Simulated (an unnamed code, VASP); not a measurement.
## AlN in two plane-wave programs

Aim: how closely do two programs agree when they are given the same cell, functional and k mesh? The structure shown is the start of the unnamed-code relaxation below; VASP solves that cell, so the two are compared at the walk's first step.

Calculated with the unnamed code; plane waves, with VASP 6.6.1 beside it; PBE.

**1. The structure**

Symmetry: R3m, No. 160, trigonal system. Conventional cell: a = 2.989 Å, b = 2.989 Å, c = 7.706 Å, α = 90.00°, β = 90.00°, γ = 120.00°. Nearest to N lie 4 Al at 1.85 to 1.90 Å. Nearest to Al lie 4 N at 1.85 to 1.90 Å. Farther neighbours and most contacts between anions are not listed.

**2. The unnamed code: relaxation, PBE**

The unnamed code runs on its PAW soft_1 files.

The two programs are compared at the cell with which this relaxation starts, whose forces are those of its first step.

input.yaml

```yaml
crystal:
  lattice:
    - [0.0742782317, 2.1874861278, 2.1874861278]
    - [2.1874861278, 0.0742782317, 2.1874861278]
    - [2.1874861278, 2.1874861278, 0.0742782317]
  atoms:
    - { symbol: "N", position: [0.2480198741, 0.2480198741, 0.2480198741] }
    - { symbol: Al, position: [0.0019801259, 0.0019801259, 0.0019801259] }
  conventional_axes: [[-1, 1, 0], [0, -1, 1], [1, 1, 1]]
kpoints:
  mp_grid: { grid: [12, 12, 12] }
hamiltonian:
  xc: pbe
  pseudopotentials: { kind: paw, paw: { folder: soft_1 } }
scf:
  occupations: { method: fixed }
output:
  forces: true
  stress: true
  eigenvalues: true
relax:
  adjacent_minimum: "off"
  f_tol: 0.001
  max_steps: 60
  cell: { stress_tol: 0.01, fix: [a, b, gamma] }
```

Launch:

```bash
$ dft run input.yaml --threads 4 --pin off --max-ram 10240MiB --backend cpu --events-out ev --progress --plain --runs-dir out
```

Numbers of over 12 decimals in the logs are rounded to 6 here.

What it wrote:

```text
Engine: dft, aarch64-unknown-linux-gnu
Pseudopotentials: kind: paw
Pseudopotential: N, paw, valence charge 5, recommended cutoff 420 eV (normal), soft_1/N.paw
Pseudopotential: Al, paw, valence charge 3, recommended cutoff 420 eV (normal), soft_1/Al.paw
Functional definition: PBE
  parameter kappa = 0.804
  parameter beta = 0.066725
  exchange = pbe_x(kappa = kappa, mu = beta*pi^2/3)
  correlation = pbe_c(beta = beta)
Crystal: 2 atoms, lattice volume = 19.869 Å³
Basis set: ecut = 420 eV, 381 PW (Γ), exchange–correlation on 48×48×48 points (8 copies of the dense FFT grid, shifted against one another)
Bands: 8, of which v1, the nominal top of the filled ones, is band 4 counted from 1 (3 counted from 0)
Symmetry: 6 space group operations
Space group: R3m (ITA 160), of the structure as read, at distance tolerance 2.7e-5 Å
k-points: 189 of 1728 (time reversal used)
Non-local potential: N, projectors of the file, l = 0: 2, l = 1: 2, l = 2: 1
Non-local potential: Al, projectors of the file, l = 0: 2, l = 1: 2, l = 2: 1
PAW form: soft (Blöchl's): semilocal exchange-correlation on the pseudo side does not see the compensation charge
PAW one-centre angular grid: N, 110 points (default); XC on 64 Gauss nodes
PAW one-centre angular grid: Al, 110 points (default); XC on 64 Gauss nodes
Initial density: superposition of atomic densities (chi_scale 0.1, normalization cell, long waves kept (reshape's long-wave potential 0.00 eV rms))
Initial wavefunctions: pseudopotential atomic-orbital guess
Functional: x = pbe(κ = 0.804, μ = 0.219515), c = pbe(β = 0.066725)
SCF iter   1: F=—  HF=-925.670909 eV  |F-HF|=—  |Δ(HF+E_count)|=         —  Δρ=1.48e-1  dr2=5.17e0  ethr=3.10e-3  ⟨swp⟩=4.0  Hψ=9751  notcnv=0  defer=47
preconditioner: auto → none  [insulator: Δε(μ)=5.584 eV  Ē_g=17.065 eV  n_scr=0 (ndim 8)  ℏωp=23.6 eV  f_vac=0.000  ε∞_Penn≈2.9]
SCF iter   2: F=—  HF=-924.309342 eV  |F-HF|=—  |Δ(HF+E_count)|=    1.36e0  Δρ=7.73e-2  dr2=6.83e-1  ethr=3.10e-3  ⟨swp⟩=2.8  Hψ=4740  notcnv=0  defer=289
SCF iter   3: F=—  HF=-924.112985 eV  |F-HF|=—  |Δ(HF+E_count)|=   1.96e-1  Δρ=2.38e-2  dr2=5.50e-2  ethr=3.10e-3  ⟨swp⟩=2.4  Hψ=3401  notcnv=0  defer=350
SCF iter   4: F=—  HF=-924.104760 eV  |F-HF|=—  |Δ(HF+E_count)|=   8.22e-3  Δρ=1.11e-3  dr2=1.23e-4  ethr=6.88e-4  ⟨swp⟩=2.0  Hψ=2050  notcnv=0  defer=378
SCF iter   5: F=—  HF=-924.104729 eV  |F-HF|=—  |Δ(HF+E_count)|=   3.10e-5  Δρ=3.78e-4  dr2=7.60e-6  ethr=1.54e-6  ⟨swp⟩=2.4  Hψ=2211  notcnv=0  defer=378
SCF iter   6: F=—  HF=-924.104701 eV  |F-HF|=—  |Δ(HF+E_count)|=   2.85e-5  Δρ=6.93e-5  dr2=5.21e-7  ethr=9.50e-8  ⟨swp⟩=2.0  Hψ=2259  notcnv=0  defer=23
SCF iter   7: F=-924.104701 eV  HF=-924.104701 eV  |F-HF|=4.87e-9  |Δ(HF+E_count)|=   1.05e-7  Δρ=1.00e-5  dr2=1.15e-8  ethr=1.25e-9  ⟨swp⟩=6.1  Hψ=8279  notcnv=0
SCF 1 converged in 7 iterations: F = -924.104701 eV  dr2 = 1.15e-8
  greatest PAW one-centre occupation: 0.793 electrons in one spin orbital (limit 2), on the N atom at site 0 (counted from 0), in its partial waves of l = 0
relax step   1: F+E_penalty+E_count = -924.10470076 eV  Δ(F+E_penalty+E_count) = +0.000e0 eV  max|allowed force component| = 8.436e-2 eV/Å  Δτ_max = 0.0000 Å  P = +15.887 GPa  Ω = 19.869 Å³  fix = [a, b, gamma]  reactions: a +23.233, b +23.233 GPa  (7 SCF iters, dr2 threshold 1.00e-7 eV, accepted)
[...]
relax step   2: F+E_penalty+E_count = -924.10536545 eV  Δ(F+E_penalty+E_count) = -6.647e-4 eV  max|allowed force component| = 5.682e-2 eV/Å  Δτ_max = 0.0022 Å  P = +15.206 GPa  Ω = 19.919 Å³  energy of the carried Pulay correction = -8.479e-5 eV  fix = [a, b, gamma]  reactions: a +22.755, b +22.755 GPa  (4 SCF iters, dr2 threshold 2.00e-7 eV, accepted)
[...]
relax step   4: F+E_penalty+E_count = -924.10567740 eV  Δ(F+E_penalty+E_count) = -3.329e-7 eV  max|allowed force component| = 1.440e-4 eV/Å  Δτ_max = 0.0001 Å  P = +14.840 GPa  Ω = 19.939 Å³  energy of the carried Pulay correction = -1.198e-4 eV  fix = [a, b, gamma]  reactions: a +22.262, b +22.262 GPa  (5 SCF iters, dr2 threshold 1.06e-10 eV, accepted)
[...]
relax step   5: F+E_penalty+E_count = -924.10580313 eV  Δ(F+E_penalty+E_count) = -1.257e-4 eV  max|allowed force component| = 1.559e-4 eV/Å  Δτ_max = 0.0000 Å  P = +14.854 GPa  Ω = 19.939 Å³  fix = [a, b, gamma]  reactions: a +22.270, b +22.270 GPa  stress off target by 2.07e-2 GPa on what of the cell is left free  SCF on the basis re-selected at this cell (its energy is not comparable with the rows above)  (6 SCF iters)
[...]
relax step   6: F+E_penalty+E_count = -924.10580195 eV  Δ(F+E_penalty+E_count) = +1.178e-6 eV  max|allowed force component| = 1.278e-5 eV/Å  Δτ_max = 0.0000 Å  P = +14.844 GPa  Ω = 19.940 Å³  energy of the carried Pulay correction = -1.237e-6 eV  fix = [a, b, gamma]  reactions: a +22.265, b +22.265 GPa  (3 SCF iters, dr2 threshold 1.08e-9 eV, accepted)
[...]
relax step   7: F+E_penalty+E_count = -924.10580195 eV  Δ(F+E_penalty+E_count) = -2.774e-11 eV  max|allowed force component| = 1.243e-5 eV/Å  Δτ_max = 0.0000 Å  P = +14.844 GPa  Ω = 19.940 Å³  fix = [a, b, gamma]  reactions: a +22.265, b +22.265 GPa  stress off target by 3.04e-3 GPa on what of the cell is left free  SCF on the basis re-selected at this cell (its energy is not comparable with the rows above)  (5 SCF iters)
basis re-selected at this cell: Δ(F+E_penalty+E_count) = -2.774e-11 eV, ΔP = -0.000 GPa vs the last step (what re-selecting the basis moved, of the pressure what is left beyond the Pulay correction that the steps carried, after the strain that the cell walked since its last selection, with what the two solves' SCF thresholds leave and, on support functions, any second-order correction that the steps lacked; it is no  [...]
SCF converged after 5 iterations
Free energy (F): -924.105802 eV
Harris-Foulkes:  -924.105802 eV  (|F-HF|=2.27e-13)
Internal energy: -924.105802 eV  (E = F + TS)
E sigma→0 (E₀):  -924.105802 eV
Fermi energy:    7.632851 eV
--- Per-component energies (eV) ---
  E_band       = 18.559421
  E_kinetic    = 158.624304
  E_local      = -204.874949  (includes V_loc(G=0)·N_el)
  E_nonlocal   = 45.050985
  E_hartree    = 75.965814
  E_xc         = -99.627354
  E_vxc        = -107.725891  (∫ρ·V_xc dr)
  E_paw        = -598.216545  (= ΣΔE_a)
  E_vpaw       = -24.447542  (= ΣTr[D̂ρ^β])
  E_aug_tail   = 0.000894  (compensation charges beyond the density's cutoff)
  E_ewald      = -301.028951
  E_smearing   = -0.000000  (= −TS)
  E_closure    = -0.000000  (closes the sum)
  Σ components = -924.105802   (vs F -924.105802, Δ=0.00e0)
--- Forces (eV/Å), atoms counted from 1 ---
  atom   1  N      0.00001238     0.00001238     0.00001238
  atom   2  Al    -0.00001248    -0.00001248    -0.00001248
  max |Σ_I F_I| component: 9.81e-8 eV/Å
--- Stress (GPa, compression-positive) ---
       14.844215      -7.420585      -7.420585
       -7.420585      14.844215      -7.420585
       -7.420585      -7.420585      14.844215
  P = ⅓ Tr σ = 14.8442 GPa (148.442 kbar)
--- Band table (eV; the first three rows and the last of 189) ---
  k-point 0: bands = ["-7.7827", "7.0858", "7.6329", "7.6329", "11.9065", "19.5934", "20.9743", "20.9743"]
  k-point 1: bands = ["-7.6722", "6.8798", "7.2139", "7.5869", "12.3719", "19.7193", "20.6601", "21.0542"]
  k-point 2: bands = ["-7.3513", "5.6824", "7.0379", "7.4659", "13.2701", "19.6600", "20.1497", "20.9538"]
  k-point 188: bands = ["-5.8202", "1.1709", "7.2550", "7.2550", "15.7043", "17.5069", "19.4880", "19.4880"]
--- Relaxed structure (5 steps of the walk, 5 accepted, 2 SCFs on fresh bases) ---
  F+E_penalty+E_count = -924.10580195 eV   max|allowed force component| = 1.243e-5 eV/Å   (the final SCF, on the basis selected at the relaxed cell)
  cell:  # Å, volume = 19.9401 Å³
    - [0.079604, 2.192812, 2.192812]
    - [2.192812, 0.079604, 2.192812]
    - [2.192812, 2.192812, 0.079604]
  atoms:
    - { symbol: N, position: [0.247282, 0.247282, 0.247282] }
    - { symbol: Al, position: [0.00271757, 0.00271757, 0.00271757] }
```

Run time: 5.8 s. Hardware: 4 threads of Arm Neoverse V2, shared host; peak memory 0.37 GiB.

The column dr2 measures how far the density is from self-consistency, as an energy; F and HF (Harris–Foulkes) agree once it is small.

**3. VASP: single point, PBE, start cell, pair 1**

The same cell, functional and mesh now go to VASP, with its own data sets.

Lines of VASP's logs that name or quote its potential files are left out.

INCAR

```
SYSTEM = AlN
PREC = Accurate
ENCUT = 520
EDIFF = 1E-06
NELM = 120
ISMEAR = 0
SIGMA = 0.01
LREAL = .FALSE.
ALGO = Normal
GGA = PE
NBANDS = 10
LORBIT = 11
LWAVE = .FALSE.
LCHARG = .FALSE.
ISIF = 2
LASPH = .TRUE.
GGA_COMPAT = .FALSE.
EFERMI = MIDGAP
KPAR = 2
```

POSCAR

```
AlN
1.0
    0.0742780000      2.1874860000      2.1874860000
    2.1874860000      0.0742780000      2.1874860000
    2.1874860000      2.1874860000      0.0742780000
N Al
1 1
Direct
    0.2480200034      0.2480200034      0.2480200034
    0.0019801090      0.0019801090      0.0019801090
```

KPOINTS

```
Automatic mesh
0
Gamma
12 12 12
0 0 0
```

Potentials, in the order of the species: N and Al (PBE family, release 64).

Launch:

```bash
$ mpirun -np 2 vasp_std
```

What it wrote:

```text
[banner, memory and clock lines left out]
running    2 mpi-ranks, on    1 nodes
 distrk:  each k-point on    1 cores,    2 groups
 distr:  one band on    1 cores,    1 groups

 POSCAR found type information on POSCAR N Al
 POSCAR found :  2 types and       2 ions
 LDA part: xc-table for (Slater+PW92), standard interpolation
 POSCAR, INCAR and KPOINTS ok, starting setup
 FFT: planning ... GRIDC
 FFT: planning ... GRID_SOFT
 FFT: planning ... GRID
 WAVECAR not read
 entering main loop
       N       E                     dE             d eps       ncg     rms          rms(c)
DAV:   1     0.110161475990E+02    0.11016E+02   -0.40422E+03  3884   0.674E+02
DAV:   2    -0.163723497849E+02   -0.27388E+02   -0.26393E+02  4618   0.144E+02
DAV:   3    -0.172159540792E+02   -0.84360E+00   -0.84254E+00  4424   0.249E+01
DAV:   4    -0.172202196151E+02   -0.42655E-02   -0.42653E-02  4306   0.191E+00
DAV:   5    -0.172202687258E+02   -0.49111E-04   -0.49110E-04  4332   0.199E-01    0.887E+00
DAV:   6    -0.147549447836E+02    0.24653E+01   -0.12216E+01  4174   0.192E+01    0.294E+00
DAV:   7    -0.147427205425E+02    0.12224E-01   -0.17463E-01  4150   0.343E+00    0.210E+00
DAV:   8    -0.147366123052E+02    0.61082E-02   -0.24111E-02  3990   0.162E+00    0.494E-01
DAV:   9    -0.147357697420E+02    0.84256E-03   -0.24952E-03  4336   0.331E-01    0.218E-01
DAV:  10    -0.147358294057E+02   -0.59664E-04   -0.30266E-04  4158   0.125E-01    0.238E-02
DAV:  11    -0.147358404747E+02   -0.11069E-04   -0.11731E-05  4284   0.289E-02    0.571E-03
DAV:  12    -0.147358408014E+02   -0.32674E-06   -0.98884E-07  3018   0.784E-03
   1 F= -.14735841E+02 E0= -.14735841E+02  d E =0.000000E+00
```

OUTCAR, selected parts (step 3):

```text
ion  position               nearest neighbor table
   1  0.248  0.248  0.248-   2 1.85   2 1.85   2 1.85   2 1.90
   2  0.002  0.002  0.002-   1 1.85   1 1.85   1 1.85   1 1.90

  LATTYP: Found a trigonal (rhomboedric) cell.
 ALAT       =     3.0944639635
 COS(alpha) =     0.5336482259

 Subroutine GETGRP returns: Found  6 space group operations
 (whereof  6 operations were pure point group operations)

The static configuration has the point symmetry C_3v.

 Found    189 irreducible k-points:

   k-points           NKPTS =    189   k-points in BZ     NKDIM =    189   number of bands    NBANDS=     10

   dimension x,y,z NGX =    24 NGY =   24 NGZ =   24
   dimension x,y,z NGXF=    48 NGYF=   48 NGZF=   48

   ENCUT  =  520.0 eV  38.22 Ry    6.18 a.u.   5.75  5.75  5.75*2*pi/ulx,y,z

   NELECT =       8.0000    total number of electrons

 k-points in reciprocal lattice and weights: Automatic mesh
   0.00000000  0.00000000  0.00000000       0.001
   0.08333333  0.00000000  0.00000000       0.003
   0.16666667 -0.00000000  0.00000000       0.003
   0.25000000  0.00000000  0.00000000       0.003
   0.33333333  0.00000000  0.00000000       0.003
   0.41666667 -0.00000000  0.00000000       0.003
   0.50000000  0.00000000  0.00000000       0.002
   0.08333333  0.08333333  0.00000000       0.003
   0.16666667  0.08333333  0.00000000       0.007
[...]
-0.41666667  0.50000000  0.41666667       0.003
   0.50000000  0.50000000  0.50000000       0.001

 average (electrostatic) potential at core
       1 -59.3765       2 -70.9702

 E-fermi :   8.1651

 k-point     1 :       0.0000    0.0000    0.0000
  band No.  band energies     occupation
      1      -8.8307      2.00000
      2       6.1266      2.00000
      3       6.5979      2.00000
      4       6.5979      2.00000
      5      10.9611      0.00000
      6      18.6499      0.00000
      7      19.9556      0.00000
      8      19.9556      0.00000
      9      24.4866      0.00000
    ...

 k-point     2 :       0.0833    0.0000    0.0000
  band No.  band energies     occupation
      1      -8.7196      2.00000
      2       5.8878      2.00000
      3       6.2135      2.00000
      4       6.5525      2.00000
      5      11.4230      0.00000
      6      18.7700      0.00000
      7      19.6502      0.00000
      8      20.0422      0.00000
      9      23.2353      0.00000
    ...

 k-point     3 :       0.1667   -0.0000    0.0000
  band No.  band energies     occupation
      1      -8.3970      2.00000
      2       4.6601      2.00000
      3       6.0653      2.00000
      4       6.4330      2.00000
      5      12.3184      0.00000
      6      18.6688      0.00000
      7      19.1866      0.00000
      8      19.9669      0.00000
      9      22.2468      0.00000
    ...

  Total        1.9507261      1.9507261      1.9507261     -0.9176640     -0.9176640     -0.9176640
  in kB      157.3024847    157.3024847    157.3024847    -73.9985077    -73.9985077    -73.9985077
  external PRESSURE =     157.3024847 kB  Pullay stress =       0.0000000 kB

  energy-cutoff  :      520.00
  volume of cell :       19.87
      direct lattice vectors                 reciprocal lattice vectors
     0.074278000  2.187486000  2.187486000    -0.240557129  0.232657055  0.232657055
     2.187486000  0.074278000  2.187486000     0.232657055 -0.240557129  0.232657055
     2.187486000  2.187486000  0.074278000     0.232657055  0.232657055 -0.240557129

 POSITION                                       TOTAL-FORCE (eV/Angst)
 -----------------------------------------------------------------------------------
      1.10350      1.10350      1.10350        -0.085077     -0.085077     -0.085077
      0.00881      0.00881      0.00881         0.085077      0.085077      0.085077
 -----------------------------------------------------------------------------------
    total drift:                               -0.000295     -0.000295     -0.000295

  FREE ENERGIE OF THE ION-ELECTRON SYSTEM (eV)
  ---------------------------------------------------
  free  energy   TOTEN  =       -14.7358408014 eV

  energy  without entropy=      -14.7358408014  energy(sigma->0) =      -14.73584080

 total charge
# of ion       s       p       d       tot
------------------------------------------
    1        1.228   2.676   0.000   3.903
    2        0.379   0.473   0.000   0.851
--------------------------------------------------
tot          1.606   3.148   0.000   4.755

[... 3 further parts left out ...]
```

The gap is read on the k-mesh alone, so it is an upper bound where the band edges lie off the mesh.

**4. Differences**

Known differences besides the potentials themselves: fixed occupations in the unnamed code, narrow Gaussian smearing in VASP; the cutoff is 420 eV in the unnamed code and 520 eV in VASP. Total energies have different zeros and are not compared.

Forces (eV/Å; atoms numbered as in POSCAR):

```
atom         unnamed x, y, z            VASP x, y, z
  N1  -0.084, -0.084, -0.084  -0.085, -0.085, -0.085
 Al2     0.084, 0.084, 0.084     0.085, 0.085, 0.085
```

The forces differ by 0.7 meV/Å r.m.s., which is 0.8 % of the r.m.s. force of 0.085 eV/Å (both taken over all components).

**5. The unnamed code: relaxation, PBE**

The two programs are compared at the cell with which this relaxation starts, whose forces are those of its first step. The cell compared in this pair holds 20.56 Å³, against 19.87 Å³ for the pair before.

The structure compared here is the start of the unnamed-code relaxation; VASP solves that cell, so the two are compared at the walk's first step.

input.yaml, the sections that differ from step 2:

```yaml
crystal:
  lattice:
    - [0.0344658029, 2.1916988636, 2.1916988636]
    - [2.1916988636, 0.0344658029, 2.1916988636]
    - [2.1916988636, 2.1916988636, 0.0344658029]
  atoms:
    - { symbol: "N", position: [0.2493814778, 0.2493814778, 0.2493814778] }
    - { symbol: Al, position: [0.0006185222, 0.0006185222, 0.0006185222] }
  conventional_axes: [[-1, 1, 0], [0, -1, 1], [1, 1, 1]]
# kpoints, hamiltonian, scf, output, relax: as in step 2
```

Launch:

```bash
$ dft run input.yaml --threads 4 --pin off --max-ram 10240MiB --backend cpu --events-out ev --progress --plain --runs-dir out
```

What it wrote:

```text
[...]
Crystal: 2 atoms, lattice volume = 20.559 Å³
Basis set: ecut = 420 eV, 411 PW (Γ), exchange–correlation on 48×48×48 points (8 copies of the dense FFT grid, shifted against one another)
Bands: 8, of which v1, the nominal top of the filled ones, is band 4 counted from 1 (3 counted from 0)
Symmetry: 6 space group operations
[...]
k-points: 189 of 1728 (time reversal used)
[...]
--- Band table (eV; the first three rows and the last of 189) ---
[...]
--- Relaxed structure (5 steps of the walk, 5 accepted, 2 SCFs on fresh bases) ---
[...]
cell:  # Å, volume = 20.6317 Å³
    - [0.039660, 2.196893, 2.196893]
    - [2.196893, 0.039660, 2.196893]
    - [2.196893, 2.196893, 0.039660]
  atoms:
    - { symbol: N, position: [0.248721, 0.248721, 0.248721] }
    - { symbol: Al, position: [0.00127942, 0.00127942, 0.00127942] }
[key lines of the parts left out:]
SCF converged after 5 iterations
Free energy (F): -924.190142 eV
Fermi energy:    7.152232 eV
P = ⅓ Tr σ = 6.8929 GPa (68.929 kbar)
```

Run time: 5.7 s. Hardware: 4 threads of Arm Neoverse V2, shared host; peak memory 0.36 GiB.

**6. VASP: single point, PBE, start cell, pair 2**

The same cell, functional and mesh now go to VASP, with its own data sets.

INCAR is that of step 3.

POSCAR

```
AlN
1.0
    0.0344660000      2.1916990000      2.1916990000
    2.1916990000      0.0344660000      2.1916990000
    2.1916990000      2.1916990000      0.0344660000
N Al
1 1
Direct
    0.2493813753      0.2493813753      0.2493813753
    0.0006186247      0.0006186247      0.0006186247
```

KPOINTS is that of step 3.

Launch:

```bash
$ mpirun -np 2 vasp_std
```

What it wrote:

```text
[... set-up lines as in an earlier step ...]
 entering main loop
       N       E                     dE             d eps       ncg     rms          rms(c)
DAV:   1     0.106392268419E+02    0.10639E+02   -0.38994E+03  3916   0.663E+02
DAV:   2    -0.163632713018E+02   -0.27002E+02   -0.25984E+02  4554   0.142E+02
DAV:   3    -0.172249309391E+02   -0.86166E+00   -0.86054E+00  4464   0.248E+01
DAV:   4    -0.172292762277E+02   -0.43453E-02   -0.43451E-02  4224   0.190E+00
[...]
DAV:  10    -0.148203663220E+02   -0.65478E-04   -0.34547E-04  4122   0.129E-01    0.155E-02
DAV:  11    -0.148203739639E+02   -0.76419E-05   -0.11049E-05  4290   0.260E-02    0.980E-03
DAV:  12    -0.148203741418E+02   -0.17793E-06   -0.50582E-07  2214   0.633E-03
   1 F= -.14820374E+02 E0= -.14820374E+02  d E =0.000000E+00
```

(Continued in part 2 of 2.)

[Lines on the potential files, build, host, timing and source positions are cut from VASP's logs without a mark.]

[Logs are printed without paths, hosts, clocks, repeated set-up lines and the standing remarks that a program may print on its own settings, such as how far it seeks lower states.]

[Hosts, paths, dates, database ids (printed as entryN), source tags and the programs' standing remarks are cut or masked in the printed files.]

[VASP runs that did not converge can be left out without a line of their own.]
